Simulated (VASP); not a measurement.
# Dynamics of ZrO2 at finite temperature, part 3 of 3

Aim: follow ZrO2 in time and read averages from the run. The start is a cell from a database of measured crystal structures.

VASP 6.6.1; PBE; plane waves and PAW (Zr_sv, O).

So far. Step 2 (Relax the host): The run ended after 12 ionic steps, 0.043 eV below its first step, once forces and stress met EDIFFG = -0.02.

## Step 3: Molecular dynamics (continued)

OUTCAR, selected parts (step 3):

```text
 Found      1 irreducible k-points:

   k-points           NKPTS =      1   k-points in BZ     NKDIM =      1   number of bands    NBANDS=    120

   dimension x,y,z NGX =    36 NGY =   36 NGZ =   36
   dimension x,y,z NGXF=    72 NGYF=   72 NGZF=   72

   ENCUT  =  340.0 eV  24.99 Ry    5.00 a.u.  11.06 11.06 11.06*2*pi/ulx,y,z

   NELECT =     192.0000    total number of electrons

 E-fermi :   7.3561

 k-point     1 :       0.0000    0.0000    0.0000
  band No.  band energies     occupation
    ...
     92       5.5494      2.00000
     93       5.6846      2.00000
     94       5.8250      2.00000
     95       6.0096      2.00000
     96       6.2548      2.00000
     97      10.0528      0.00000
     98      10.2345      0.00000
     99      10.4127      0.00000
    100      10.5516      0.00000
    101      10.5980      0.00000
    ...

  Total      -29.9170616    -15.9376765    -26.5759465     -0.3195540     -1.4605031     -0.5914464
  in kB     -172.9107648    -92.1145222   -153.6002197     -1.8469167     -8.4412268     -3.4183655
  external PRESSURE =    -139.5418356 kB  Pullay stress =       0.0000000 kB

  energy-cutoff  :      340.00
  volume of cell :      277.21
      direct lattice vectors                 reciprocal lattice vectors
    -3.622140901  3.622140901  5.282224000     0.000000000  0.138039909  0.094657099
     3.622140901 -3.622140901  5.282224000     0.138039909  0.000000000  0.094657099
     3.622140901  3.622140901 -5.282224000     0.138039909  0.138039909  0.000000000

 POSITION                                       TOTAL-FORCE (eV/Angst)
 -----------------------------------------------------------------------------------
      1.93617      1.85240      2.55497         0.153278     -0.613561      2.487551
      1.67172      1.73004      7.81352         0.620596      0.701921      1.384364
      5.33202      1.87948     -2.61136        -0.657009     -0.438879     -0.155430
     -1.67311      1.72775      2.67178        -1.172655      0.944992      1.350169
      7.16597      0.01385      0.06227         0.528080     -0.697563     -1.217078
      3.60236      3.60184      0.06027        -0.555791      1.554134     -1.812805
      0.01721      3.49681     -0.02076        -0.961830      1.506721     -1.053547
      3.56612      0.07763      0.02539        -0.292640      0.076775     -0.929511
      1.74256      0.06052      4.28897         1.527260     -0.674635      0.804903
     -1.93143      3.70208      4.32665         1.201144      0.593839      0.172561
      1.86696      3.71616      4.26095        -1.128031      0.062553      0.626535
      1.81278      3.58921     -0.97953         0.185816      0.238104      0.478546
      1.94649      0.04169      1.68259        -0.004120     -0.510257     -0.370321
      2.02653     -0.04749      7.01817        -0.528352      0.380973     -0.843702
      2.11405      3.61099      1.71955        -1.088341      2.226907     -0.263817
      5.38109      0.05300      1.68204         0.274047     -1.276015     -0.931780
      0.05864      1.75567      3.57014         0.217186      0.602371      0.714901
      3.55254     -1.64354      3.53489         0.518693      0.107020      0.812179
      3.55839      1.81214     -1.60634         0.281360     -0.204619     -1.003980
      3.70766      1.86707      3.64930        -0.424324     -0.272427     -0.837771
      0.09994      1.82755      1.10341        -0.198069     -0.270342     -1.202146
      0.03629      1.88339      6.20215         0.769603     -0.854134      0.084792
      0.09122      5.47481      0.88838         0.115930     -1.076299      1.311871
      3.56557      1.89406      0.96424         0.612554     -2.091446      0.379929
 -----------------------------------------------------------------------------------
    total drift:                               -0.005617      0.016134     -0.013587

  FREE ENERGIE OF THE ION-ELECTRON SYSTEM (eV)
  ---------------------------------------------------
  free  energy   TOTEN  =      -226.3156330161 eV

  energy  without entropy=     -226.3156330161  energy(sigma->0) =     -226.31563302

[... 3 further parts left out ...]
```

CONTCAR:

```
ZrO2
   1.00000000000000
    -3.6221409009999999    3.6221409009999999    5.2822240000000003
     3.6221409009999999   -3.6221409009999999    5.2822240000000003
     3.6221409009999999    3.6221409009999999   -5.2822240000000003
  Zr              O
     8    16
Direct
     0.4975509170537138    0.5091141102222986    0.5229731054295806
    -0.0215805504014679   -0.0296305107323002    0.4695791463491040
     0.0122596671500977    0.4888485064597148   -0.0045244014652561
     0.4914006229934951    0.0219473345614388    0.0075423486529587
     0.0078050915628225   -0.0049156445487393   -0.0088984103224943
     0.5029026586622284    0.5029744371306871   -0.0055336217257433
     0.4807342888794551    0.0004098242082341    0.4850751601794207
     0.0131191060749035    0.4946697293621879    0.5029820388433427
     0.4143355821957420    0.6465244364357894    0.2488964305213249
     0.9205834080257717    0.1429334362765673    0.2444208240938802
     0.9163076478196049    0.6610444078731668    0.7706943866764698
     0.4027344879165158    0.1575168681970352    0.7456902417571680
     0.1650241632613025    0.4279623682132801    0.2744478010532729
     0.6577643938988649    0.9440618480704543    0.2731866081903063
     0.6612292845179469    0.4545915754263677    0.7902847972014717
     0.1665340086844826    0.9020229067543580    0.7501221562103401
     0.5802915657486193    0.3460328056211993    0.2504469378723828
     0.1077287989444060    0.8249950040058259    0.2635191328745463
     0.0980955764461346    0.3391483913179641    0.7413469161908947
     0.6031615096859869    0.8572371906647315    0.7695351229137114
     0.3567193797897826    0.1182405336117541    0.2660696685446142
     0.8470601332800005    0.5920865442557350    0.2649914942001708
     0.8398327627714054    0.0966824234080353    0.7683330862067349
     0.3527277384515358    0.5834627484057069    0.7536470165805847
```

Rows from the run:

| time (fs) | T (K) | potential (meV/atom) |
| --- | --- | --- |
| 1.0 | 499 | 0.0 |
| 14.0 | 449 | 20.5 |
| 28.0 | 386 | 39.0 |
| 41.0 | 503 | 41.9 |
| 54.0 | 456 | 48.0 |
| 67.0 | 419 | 51.2 |
| 81.0 | 520 | 32.3 |
| 94.0 | 339 | 42.6 |
| 107.0 | 400 | 42.2 |
| 120.0 | 363 | 55.1 |
| 134.0 | 483 | 46.5 |
| 147.0 | 448 | 63.7 |
| 160.0 | 473 | 62.9 |
| 173.0 | 482 | 56.4 |
| 187.0 | 529 | 50.8 |
| 200.0 | 549 | 53.9 |

Mean square displacement at the end: Zr 0.018 Å², O 0.025 Å².

Positions (Å) and forces (eV/Å) at 200.0 fs:

```xyz
24
Lattice="-3.622 3.622 5.282 3.622 -3.622 5.282 3.622 3.622 -5.282" Properties=species:S:1:pos:R:3:forces:R:3 pbc="T T T"
Zr    1.936    1.852    2.555    0.153   -0.614    2.488
Zr    1.672    1.730    7.814    0.621    0.702    1.384
Zr    5.332    1.879   -2.611   -0.657   -0.439   -0.155
Zr   -1.673    1.728    2.672   -1.173    0.945    1.350
Zr    7.166    0.014    0.062    0.528   -0.698   -1.217
Zr    3.602    3.602    0.060   -0.556    1.554   -1.813
Zr    0.017    3.497   -0.021   -0.962    1.507   -1.054
Zr    3.566    0.078    0.025   -0.293    0.077   -0.930
O     1.743    0.061    4.289    1.527   -0.675    0.805
O    -1.931    3.702    4.327    1.201    0.594    0.173
O     1.867    3.716    4.261   -1.128    0.063    0.627
O     1.813    3.589   -0.980    0.186    0.238    0.479
O     1.946    0.042    1.683   -0.004   -0.510   -0.370
O     2.027   -0.047    7.018   -0.528    0.381   -0.844
O     2.114    3.611    1.720   -1.088    2.227   -0.264
O     5.381    0.053    1.682    0.274   -1.276   -0.932
O     0.059    1.756    3.570    0.217    0.602    0.715
O     3.553   -1.644    3.535    0.519    0.107    0.812
O     3.558    1.812   -1.606    0.281   -0.205   -1.004
O     3.708    1.867    3.649   -0.424   -0.272   -0.838
O     0.100    1.828    1.103   -0.198   -0.270   -1.202
O     0.036    1.883    6.202    0.770   -0.854    0.085
O     0.091    5.475    0.888    0.116   -1.076    1.312
O     3.566    1.894    0.964    0.613   -2.091    0.380
```

Numbers from this step:

```
electronic cycles                          : 1060
electrons                                  : 192
mean temperature over the second half      : 453.4 K
mean potential energy over the second half : -9.430 eV/atom
```

Second half of the stage. The pair distribution g(r) by r; read off at these points:

| r (Å) | O-O | O-Zr | Zr-Zr |
| --- | --- | --- | --- |
| 0.04 | 0 | 0 | 0 |
| 0.21 | 0 | 0 | 0 |
| 0.39 | 0 | 0 | 0 |
| 0.56 | 0 | 0 | 0 |
| 0.64 | 0 | 0 | 0 |
| 0.81 | 0 | 0 | 0 |
| 0.99 | 0 | 0 | 0 |
| 1.16 | 0 | 0 | 0 |
| 1.33 | 0 | 0 | 0 |
| 1.50 | 0 | 0 | 0 |
| 1.67 | 0 | 0 | 0 |
| 1.84 | 0 | 0.209 | 0 |
| 1.93 | 0 | 1.86 | 0 |
| 2.10 | 0 | 4.87 | 0 |
| 2.27 | 0 | 1.14 | 0 |
| 2.44 | 0.753 | 2.07 | 0 |
| 2.61 | 3.73 | 1.52 | 0 |
| 2.79 | 2.02 | 0.145 | 0 |
| 2.96 | 0.534 | 0.034 | 0 |
| 3.04 | 0.888 | 0.032 | 0 |
| 3.21 | 1.62 | 0 | 0 |
| 3.39 | 0.877 | 0 | 0 |
| 3.56 | 1 | 0 | 6.24 |
| 3.64 | 1.59 | 0.036 | 10.5 |
| 3.73 | 0.651 | 0.157 | 7.04 |
| 3.90 | 0.082 | 1.43 | 0.498 |
| 4.07 | 0.503 | 1.86 | 0 |
| 4.16 | 1.08 | 2.94 | 0 |
| 4.33 | 1.49 | 2.40 | 0 |
| 4.41 | 1.94 | 2.37 | 0 |
| 4.50 | 1.65 | 1.39 | 0 |
| 4.67 | 0.602 | 1.09 | 0 |
| 4.84 | 0.35 | 0.356 | 0.171 |
| 5.01 | 0.515 | 0.007 | 0.47 |
| 5.19 | 1.57 | 0.183 | 1.81 |
| 5.36 | 0.777 | 1.48 | 1.11 |
| 5.44 | 0.551 | 1.92 | 0.303 |
| 5.61 | 1.10 | 1.18 | 0 |
| 5.79 | 1.82 | 0.899 | 0 |
| 5.96 | 1.53 | 1.09 | 0 |

From every step, with the plain mean of all displacements taken off; figures from the saved frames alone differ a little. Mean square displacement against time:

| time (fs) | Zr (Å²) | O (Å²) |
| --- | --- | --- |
| 5 | 2.0e-4 | 0.0017 |
| 10 | 6.0e-4 | 0.005 |
| 15 | 0.0015 | 0.0068 |
| 20 | 0.0027 | 0.0087 |
| 25 | 0.0035 | 0.0104 |
| 30 | 0.0041 | 0.011 |
| 35 | 0.0055 | 0.0097 |
| 40 | 0.0069 | 0.0097 |
| 45 | 0.0076 | 0.011 |
| 50 | 0.008 | 0.0132 |
| 55 | 0.0086 | 0.0163 |
| 60 | 0.0086 | 0.0191 |
| 65 | 0.0087 | 0.0226 |
| 70 | 0.0092 | 0.0243 |
| 75 | 0.01 | 0.0243 |
| 80 | 0.0111 | 0.0244 |
| 85 | 0.0118 | 0.0248 |
| 90 | 0.013 | 0.0263 |
| 95 | 0.0149 | 0.0257 |
| 100 | 0.0168 | 0.0234 |
| 105 | 0.0189 | 0.0229 |
| 110 | 0.0208 | 0.0251 |
| 115 | 0.0224 | 0.028 |
| 120 | 0.0239 | 0.0322 |
| 125 | 0.0246 | 0.0362 |
| 130 | 0.0251 | 0.0387 |
| 135 | 0.0228 | 0.0382 |
| 140 | 0.0208 | 0.0388 |
| 145 | 0.0182 | 0.0397 |
| 150 | 0.0158 | 0.0386 |
| 155 | 0.0142 | 0.038 |
| 160 | 0.0135 | 0.0369 |
| 165 | 0.0137 | 0.0369 |
| 170 | 0.0138 | 0.0362 |
| 175 | 0.0145 | 0.0377 |
| 180 | 0.016 | 0.0358 |
| 185 | 0.017 | 0.0317 |
| 190 | 0.0175 | 0.0278 |
| 195 | 0.0189 | 0.0249 |

## Step 4: Summary of results

```json
{
 "stage 1 (andersen, 500 to 500 K)": "mean temperature over the second half 453 K"
}
```

**Reading.** Over the second half of the last stage the temperature averages 453 K, against a target of 500 K at its end. The stage lasts 199 fs, and over its second half the mean square displacements average 0.019 Å² for Zr and 0.033 Å² for O. In the last stage all atoms vibrate about fixed places. The run is short and the cell small, so averages carry sampling noise and a crystal can overheat past its melting point. The mean temperature lies 9 % under its target: the short run had not settled, so its averages are not those of equilibrium. Pair distances beyond half the cell's width count periodic images.

What the underlying runs cost (VASP, PBE, ZrO2), all on 4 MPI ranks of AMD EPYC 7R43 (Zen 3), shared host:

| run | atoms | k-mesh | cutoff | wall time |
| --- | --- | --- | --- | --- |
| cell relaxation | 6 | 5×5×4 | 520 eV | 99 s |
| dynamics of 200 steps | 24 | 1×1×1 | 340 eV | 6.5 min |

[Lines on the potential files, build, host, timing and source positions are cut from VASP's logs without a mark.]

[Logs are printed without paths, hosts, clocks, repeated set-up lines and the standing remarks that a program may print on its own settings, such as how far it seeks lower states.]

[Hosts, paths, dates, database ids (printed as entryN), source tags and the programs' standing remarks are cut or masked in the printed files.]

[Runs that stopped without an error message from VASP are left out.]
